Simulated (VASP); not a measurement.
# SrIr2 (Fd-3m) in VASP: notebook, part 2 of 2

VASP 6.6.1. Earlier steps stand in the parts before.

## (4) Single point, r2SCAN (17.29 Å³/atom)

This run uses another cell than the first one, of 17.29 Å³/atom.

The input, POSCAR:

```
SrIr2
1.0
    0.0000000000      3.7292534008      3.7292534008
    3.7292534008      0.0000000000      3.7292534008
    3.7292534008      3.7292534008      0.0000000000
Sr Ir
2 4
Direct
    0.0000000000      0.0000000000      0.0000000000
    0.2500000000      0.2500000000      0.2500000000
    0.6250000000      0.6250000000      0.6250000000
    0.1250000000      0.6250000000      0.6250000000
    0.6250000000      0.6250000000      0.1250000000
    0.6250000000      0.1250000000      0.6250000000
```

The input, INCAR.step1:

```
SYSTEM = SrIr2
PREC = Accurate
ENCUT = 520
ISMEAR = 0
SIGMA = 0.1
LREAL = .FALSE.
LASPH = .TRUE.
NELM = 80
NBANDS = 37
GGA = PE
ALGO = Normal
EDIFF = 1E-4
LWAVE = .TRUE.
LCHARG = .FALSE.
```

The input, INCAR.step2:

```
SYSTEM = SrIr2
PREC = Accurate
ENCUT = 520
EDIFF = 1E-7
ISMEAR = 0
SIGMA = 0.1
LREAL = .FALSE.
LASPH = .TRUE.
NELM = 80
ALGO = Normal
ISIF = 2
LWAVE = .FALSE.
LCHARG = .TRUE.
METAGGA = R2SCAN
LMIXTAU = .TRUE.
LELF = .TRUE.
LVHAR = .TRUE.
NBANDS = 37
ISTART = 1
```

The input, KPOINTS:

```
regular mesh
0
G
  8 8 8
  0 0 0
```

Potentials or basis: VASP PAW PBE potentials, release 64 (Sr_sv, Ir).

Command:

```
$ cat potpaw_PBE.64/Sr_sv/POTCAR potpaw_PBE.64/Ir/POTCAR > POTCAR
$ cp INCAR.step1 INCAR
$ mpirun -np 1 vasp_std > vasp.out
$ cp INCAR.step2 INCAR
$ mpirun -np 1 vasp_std > vasp.out
```

OUTCAR:

```text
SYSTEM = SrIr2
   PREC = Accurate
   ENCUT = 520
   EDIFF = 1E-7
   ISMEAR = 0
   LREAL = .FALSE.
   LASPH = .TRUE.
   NELM = 80
   ISIF = 2
   METAGGA = R2SCAN
   ISTART = 1

 ion  position               nearest neighbor table
   1  0.000  0.000  0.000-   3 3.09   5 3.09   6 3.09   3 3.09   4 3.09   5 3.09   3 3.09   4 3.09
                             6 3.09   4 3.09   5 3.09   6 3.09   2 3.23   2 3.23   2 3.23   2 3.23
   2  0.250  0.250  0.250-   3 3.09   3 3.09   4 3.09   5 3.09   3 3.09   5 3.09   6 3.09   6 3.09
                             4 3.09   4 3.09   6 3.09   5 3.09   1 3.23   1 3.23   1 3.23   1 3.23
   3  0.625  0.625  0.625-   4 2.64   5 2.64   6 2.64   5 2.64   6 2.64   4 2.64   1 3.09   2 3.09
                             1 3.09   2 3.09   1 3.09   2 3.09
   4  0.125  0.625  0.625-   3 2.64   5 2.64   6 2.64   3 2.64   5 2.64   6 2.64   2 3.09   1 3.09
                             2 3.09   1 3.09   1 3.09   2 3.09
   5  0.625  0.625  0.125-   3 2.64   3 2.64   4 2.64   6 2.64   6 2.64   4 2.64   1 3.09   2 3.09
                             1 3.09   2 3.09   1 3.09   2 3.09
   6  0.625  0.125  0.625-   3 2.64   5 2.64   3 2.64   4 2.64   5 2.64   4 2.64   1 3.09   2 3.09
                             2 3.09   1 3.09   1 3.09   2 3.09

  LATTYP: Found a face centered cubic cell.
 ALAT       =     7.4585068016

  Lattice vectors:

[... 189 lines left out ...]

 val. band max:        6.9854126859   @ k =  -0.3750   0.3750   0.0000
 cond. band min:       7.0222201936   @ k =   0.5000   0.0000   0.0000
 fundamental gap:      0.0368075077
 Fermi energy:         7.0065827332

 k-point     1 :       0.0000    0.0000    0.0000
  band No.  band energies     occupation
      1     -28.4664      2.00000
      2     -28.1664      2.00000
      3     -10.3586      2.00000
      4     -10.3586      2.00000
      5     -10.3586      2.00000
      6      -9.6701      2.00000
[... 949 lines left out ...]
     36      11.6649      0.00000
     37      12.5439      0.00000

 [... further k-points ...]
[... 5 lines left out ...]
  --------------------------------------------------------------------------------------
  -------------------------------------------------------------------------------------
  Total       13.2570731     13.2570731     13.2570731     -0.0000000     -0.0000000      0.0000000
  in kB      204.7682194    204.7682194    204.7682194     -0.0000000     -0.0000000      0.0000000
  external PRESSURE =     204.7682194 kB  Pullay stress =       0.0000000 kB

 VOLUME and BASIS-vectors are now :
 -----------------------------------------------------------------------------
  energy-cutoff  :      520.00
  volume of cell :      103.73
      direct lattice vectors                 reciprocal lattice vectors
     0.000000000  3.729253401  3.729253401    -0.134075094  0.134075094  0.134075094
     3.729253401  0.000000000  3.729253401     0.134075094 -0.134075094  0.134075094
     3.729253401  3.729253401  0.000000000     0.134075094  0.134075094 -0.134075094

 POSITION                                       TOTAL-FORCE (eV/Angst)
 -----------------------------------------------------------------------------------
      0.00000      0.00000      0.00000        -0.000000     -0.000000     -0.000000
      1.86463      1.86463      1.86463         0.000000      0.000000      0.000000
      4.66157      4.66157      4.66157        -0.000000      0.000000      0.000000
      4.66157      2.79694      2.79694        -0.000000      0.000000      0.000000
      2.79694      2.79694      4.66157        -0.000000      0.000000      0.000000
      2.79694      4.66157      2.79694        -0.000000      0.000000      0.000000
 -----------------------------------------------------------------------------------
    total drift:                                0.000000      0.000000      0.000000

  FREE ENERGIE OF THE ION-ELECTRON SYSTEM (eV)
  ---------------------------------------------------
  free  energy   TOTEN  =      -241.0942907661 eV

  energy  without entropy=     -241.0661818295  energy(sigma->0) =     -241.08023630
```

OSZICAR.step1:

```text
N       E                     dE             d eps       ncg     rms          rms(c)
DAV:   1     0.589661477775E+03    0.58966E+03   -0.25923E+04  2146   0.151E+03
DAV:   2     0.547946448638E+01   -0.58418E+03   -0.56114E+03  2154   0.451E+02
DAV:   3    -0.398866165033E+02   -0.45366E+02   -0.43031E+02  2921   0.119E+02
DAV:   4    -0.431643901638E+02   -0.32778E+01   -0.32522E+01  3495   0.266E+01
DAV:   5    -0.432438375832E+02   -0.79447E-01   -0.79411E-01  2970   0.324E+00    0.681E+01
DAV:   6    -0.398621701114E+02    0.33817E+01   -0.19525E+01  3121   0.278E+01    0.172E+01
DAV:   7    -0.395346506656E+02    0.32752E+00   -0.15856E+00  3028   0.867E+00    0.133E+01
DAV:   8    -0.394554868347E+02    0.79164E-01   -0.20496E-01  2771   0.245E+00    0.254E+00
DAV:   9    -0.394510788152E+02    0.44080E-02   -0.25241E-02  3253   0.111E+00    0.770E-01
DAV:  10    -0.394508643441E+02    0.21447E-03   -0.35387E-03  3008   0.351E-01    0.158E-01
DAV:  11    -0.394508834190E+02   -0.19075E-04   -0.15672E-04  1588   0.889E-02
   1 F= -.39450883E+02 E0= -.39435790E+02  d E =-.301870E-01
```

Run time: 3.8 min. Hardware: 1 thread of Intel Xeon 6975P-C (Granite Rapids), shared host; peak memory 0.31 GiB.

What came out:

```
Free energy            : -241.0943 eV
Pressure               : 20.5 GPa
Band gap on the k mesh : zero (bands 28 and 29 overlap by 1.06 eV)
```

Caveat: the cell stands under pressure; the PAW data sets were made with another functional, which shifts forces and pressure a little; spin-orbit coupling is left out, which moves the levels of the heavy elements.

## (5) Single point, r2SCAN (17.86 Å³/atom)

This run uses another cell than the first one, of 17.86 Å³/atom.

POSCAR, as its differences from that of step 4:

```diff
@@ -2,5 +2,5 @@
 1.0
-    0.0000000000      3.7292534008      3.7292534008
-    3.7292534008      0.0000000000      3.7292534008
-    3.7292534008      3.7292534008      0.0000000000
+    0.0000000000      3.7697919398      3.7697919398
+    3.7697919398      0.0000000000      3.7697919398
+    3.7697919398      3.7697919398      0.0000000000
 Sr Ir
```

The input, INCAR.step1:

```
  PREC = Accurate
  ENCUT = 520
  ISMEAR = 0
  SIGMA = 0.1
  LREAL = F
  LASPH = T
  NELM = 80
  NBANDS = 37
  GGA = PE
  ALGO = Normal
  EDIFF = 1E-4
  LWAVE = T
  LCHARG = F
```

The input, INCAR.step2:

```
  PREC = Accurate
  ENCUT = 520
  EDIFF = 1E-7
  ISMEAR = 0
  SIGMA = 0.1
  LREAL = F
  LASPH = T
  NELM = 80
  ALGO = Normal
  ISIF = 2
  LWAVE = F
  LCHARG = F
  METAGGA = R2SCAN
  LMIXTAU = T
  NBANDS = 37
  ISTART = 1
```

The input, KPOINTS:

```
Automatic mesh
0
Gamma
  8 8 8
```

Command:

```
$ cat potpaw_PBE.64/Sr_sv/POTCAR potpaw_PBE.64/Ir/POTCAR > POTCAR
$ cp INCAR.step1 INCAR
$ mpirun -np 1 vasp_std > vasp.out
$ cp INCAR.step2 INCAR
$ mpirun -np 1 vasp_std > vasp.out
```

Wall time 4.3 min (1 thread of Intel Xeon 6975P-C (Granite Rapids), shared host); peak memory 0.31 GiB.

It converged, with:

| Item | Value |
| --- | --- |
| Free energy | -241.4476 eV |
| Pressure | 12.8 GPa |
| Band gap on the k mesh | zero (bands 28 and 29 overlap by 1.07 eV) |

Levels at points of the mesh, in eV from the Fermi level:
```csv
k point,band 26,band 27,band 28,band 29,band 30,band 31
"(0.00, 0.00, 0.00)",-0.24,0.87,0.87,1.38,1.50,1.50
"(0.50, 0.00, 0.00)",-0.52,-0.50,0.01,0.01,2.13,2.66
"(0.50, 0.50, 0.00)",-1.83,-0.37,-0.37,-0.20,-0.20,2.19
```

Caveat: the cell stands under pressure; the PAW data sets were made with another functional, which shifts forces and pressure a little; spin-orbit coupling is left out, which moves the levels of the heavy elements.

## (6) Single point, r2SCAN (18.43 Å³/atom)

This run uses another cell than the first one, of 18.43 Å³/atom.

POSCAR, as its differences from that of step 5:

```diff
@@ -2,5 +2,5 @@
 1.0
-    0.0000000000      3.7697919398      3.7697919398
-    3.7697919398      0.0000000000      3.7697919398
-    3.7697919398      3.7697919398      0.0000000000
+    0.0000000000      3.8094768765      3.8094768765
+    3.8094768765      0.0000000000      3.8094768765
+    3.8094768765      3.8094768765      0.0000000000
 Sr Ir
```

The input, INCAR.step1:

```
PREC = Accurate ; ENCUT = 520
ISMEAR = 0 ; SIGMA = 0.1
LREAL = F ; LASPH = T
NELM = 60 ; NBANDS = 37
GGA = PE ; ALGO = Normal
EDIFF = 1E-4 ; LWAVE = T
LCHARG = F
```

The input, INCAR.step2:

```
PREC = Accurate ; ENCUT = 520
EDIFF = 1E-7 ; ISMEAR = 0
SIGMA = 0.1 ; LREAL = F
LASPH = T ; NELM = 60
ALGO = Normal ; ISIF = 2
LWAVE = F ; LCHARG = F
METAGGA = R2SCAN ; LMIXTAU = T
NBANDS = 37 ; ISTART = 1
```

KPOINTS is that of step 5.

Potentials or basis: VASP PAW PBE potentials, release 64 (Sr_sv, Ir).

Command:

```
$ cat potpaw_PBE.64/Sr_sv/POTCAR potpaw_PBE.64/Ir/POTCAR > POTCAR
$ cp INCAR.step1 INCAR
$ mpirun -np 1 vasp_std > vasp.out
$ cp INCAR.step2 INCAR
$ mpirun -np 1 vasp_std > vasp.out
```

It took 4.3 min on 1 thread of Intel Xeon 6975P-C (Granite Rapids), shared host; peak memory 0.31 GiB.

It converged, with:

```yaml
Free_energy: -241.6503 eV
Pressure: 6.3 GPa
Band_gap_on_the_k_mesh: zero (bands 28 and 29 overlap by 1.13 eV)
```

Levels at points of the mesh, in eV from the Fermi level:
| k point | band 26 | band 27 | band 28 | band 29 | band 30 | band 31 |
| --- | --- | --- | --- | --- | --- | --- |
| (0.00, 0.00, 0.00) | -0.23 | 0.94 | 0.94 | 1.33 | 1.48 | 1.48 |
| (0.50, 0.00, 0.00) | -0.50 | -0.47 | 0.01 | 0.01 | 2.07 | 2.53 |
| (0.50, 0.50, 0.00) | -1.77 | -0.35 | -0.35 | -0.18 | -0.18 | 2.14 |

Caveat: the cell stands under pressure; the PAW data sets were made with another functional, which shifts forces and pressure a little; spin-orbit coupling is left out, which moves the levels of the heavy elements.

## (7) Single point, r2SCAN

This run uses another cell than the first one, of 19.00 Å³/atom.

POSCAR, as its differences from that of step 6:

```diff
@@ -2,5 +2,5 @@
 1.0
-    0.0000000000      3.8094768765      3.8094768765
-    3.8094768765      0.0000000000      3.8094768765
-    3.8094768765      3.8094768765      0.0000000000
+    0.0000000000      3.8483517745      3.8483517745
+    3.8483517745      0.0000000000      3.8483517745
+    3.8483517745      3.8483517745      0.0000000000
 Sr Ir
```

The input, INCAR.step1:

```
PREC = Accurate
ENCUT = 520
ISMEAR = 0
SIGMA = 0.1
LREAL = False
LASPH = True
NELM = 80
NBANDS = 37
GGA = PE
ALGO = Normal
EDIFF = 1E-4
LWAVE = True
LCHARG = False
```

The input, INCAR.step2:

```
PREC = Accurate
ENCUT = 520
EDIFF = 1E-7
ISMEAR = 0
SIGMA = 0.1
LREAL = False
LASPH = True
NELM = 80
ALGO = Normal
ISIF = 2
LWAVE = False
LCHARG = True
METAGGA = R2SCAN
LMIXTAU = True
LELF = True
LVHAR = True
NBANDS = 37
ISTART = 1
```

KPOINTS is that of step 6.

Command:

```
$ cat potpaw_PBE.64/Sr_sv/POTCAR potpaw_PBE.64/Ir/POTCAR > POTCAR
$ cp INCAR.step1 INCAR
$ mpirun -np 1 vasp_std > vasp.out
$ cp INCAR.step2 INCAR
$ mpirun -np 1 vasp_std > vasp.out
```

Wall time 4.7 min (1 thread of Intel Xeon 6975P-C (Granite Rapids), shared host); peak memory 0.31 GiB.

The run converged. Its results:

```
Free energy            : -241.7261 eV
Pressure               : 0.9 GPa
Band gap on the k mesh : zero (bands 28 and 29 overlap by 1.19 eV)
```

Levels at points of the mesh, in eV from the Fermi level:
| k point | band 25 | band 26 | band 27 | band 28 | band 29 | band 30 | band 31 | band 32 |
| --- | --- | --- | --- | --- | --- | --- | --- | --- |
| (0.00, 0.00, 0.00) | -0.21 | -0.21 | 1.00 | 1.00 | 1.29 | 1.46 | 1.46 | 1.46 |
| (0.50, 0.00, 0.00) | -0.47 | -0.47 | -0.44 | 0.01 | 0.01 | 2.02 | 2.41 | 2.75 |
| (0.50, 0.50, 0.00) | -1.71 | -1.71 | -0.34 | -0.34 | -0.17 | -0.17 | 2.09 | 2.09 |

Caveat: the PAW data sets were made with another functional, which shifts forces and pressure a little; spin-orbit coupling is left out, which moves the levels of the heavy elements.

## (8) Summary

| cell | smearing | gap on the mesh (eV) | pressure (GPa) |
| --- | --- | --- | --- |
| a = 5.446 Å, angles 60.0°, 6 atoms | fermi-dirac 0.15 eV | none | 0.9 |
| a = 5.215 Å, angles 60.0°, 6 atoms | gaussian 0.1 eV | none | 29.6 |
| a = 5.274 Å, angles 60.0°, 6 atoms | gaussian 0.1 eV | none | 20.5 |
| a = 5.331 Å, angles 60.0°, 6 atoms | gaussian 0.1 eV | none | 12.8 |
| a = 5.387 Å, angles 60.0°, 6 atoms | gaussian 0.1 eV | none | 6.3 |
| a = 5.442 Å, angles 60.0°, 6 atoms | gaussian 0.1 eV | none | 0.9 |

Alike in all rows: task single point; level r2SCAN; potentials or basis VASP PAW PBE potentials, release 64 (Sr_sv, Ir); no spin polarisation; k mesh 8 × 8 × 8; cutoff (eV) 520.

Caveats: the PAW data sets were made with another functional, which shifts forces and pressure a little; spin-orbit coupling is left out, which moves the levels of the heavy elements; the cell stands under pressure (at least some runs).

Absolute energies hang on the potentials; compare differences alone.
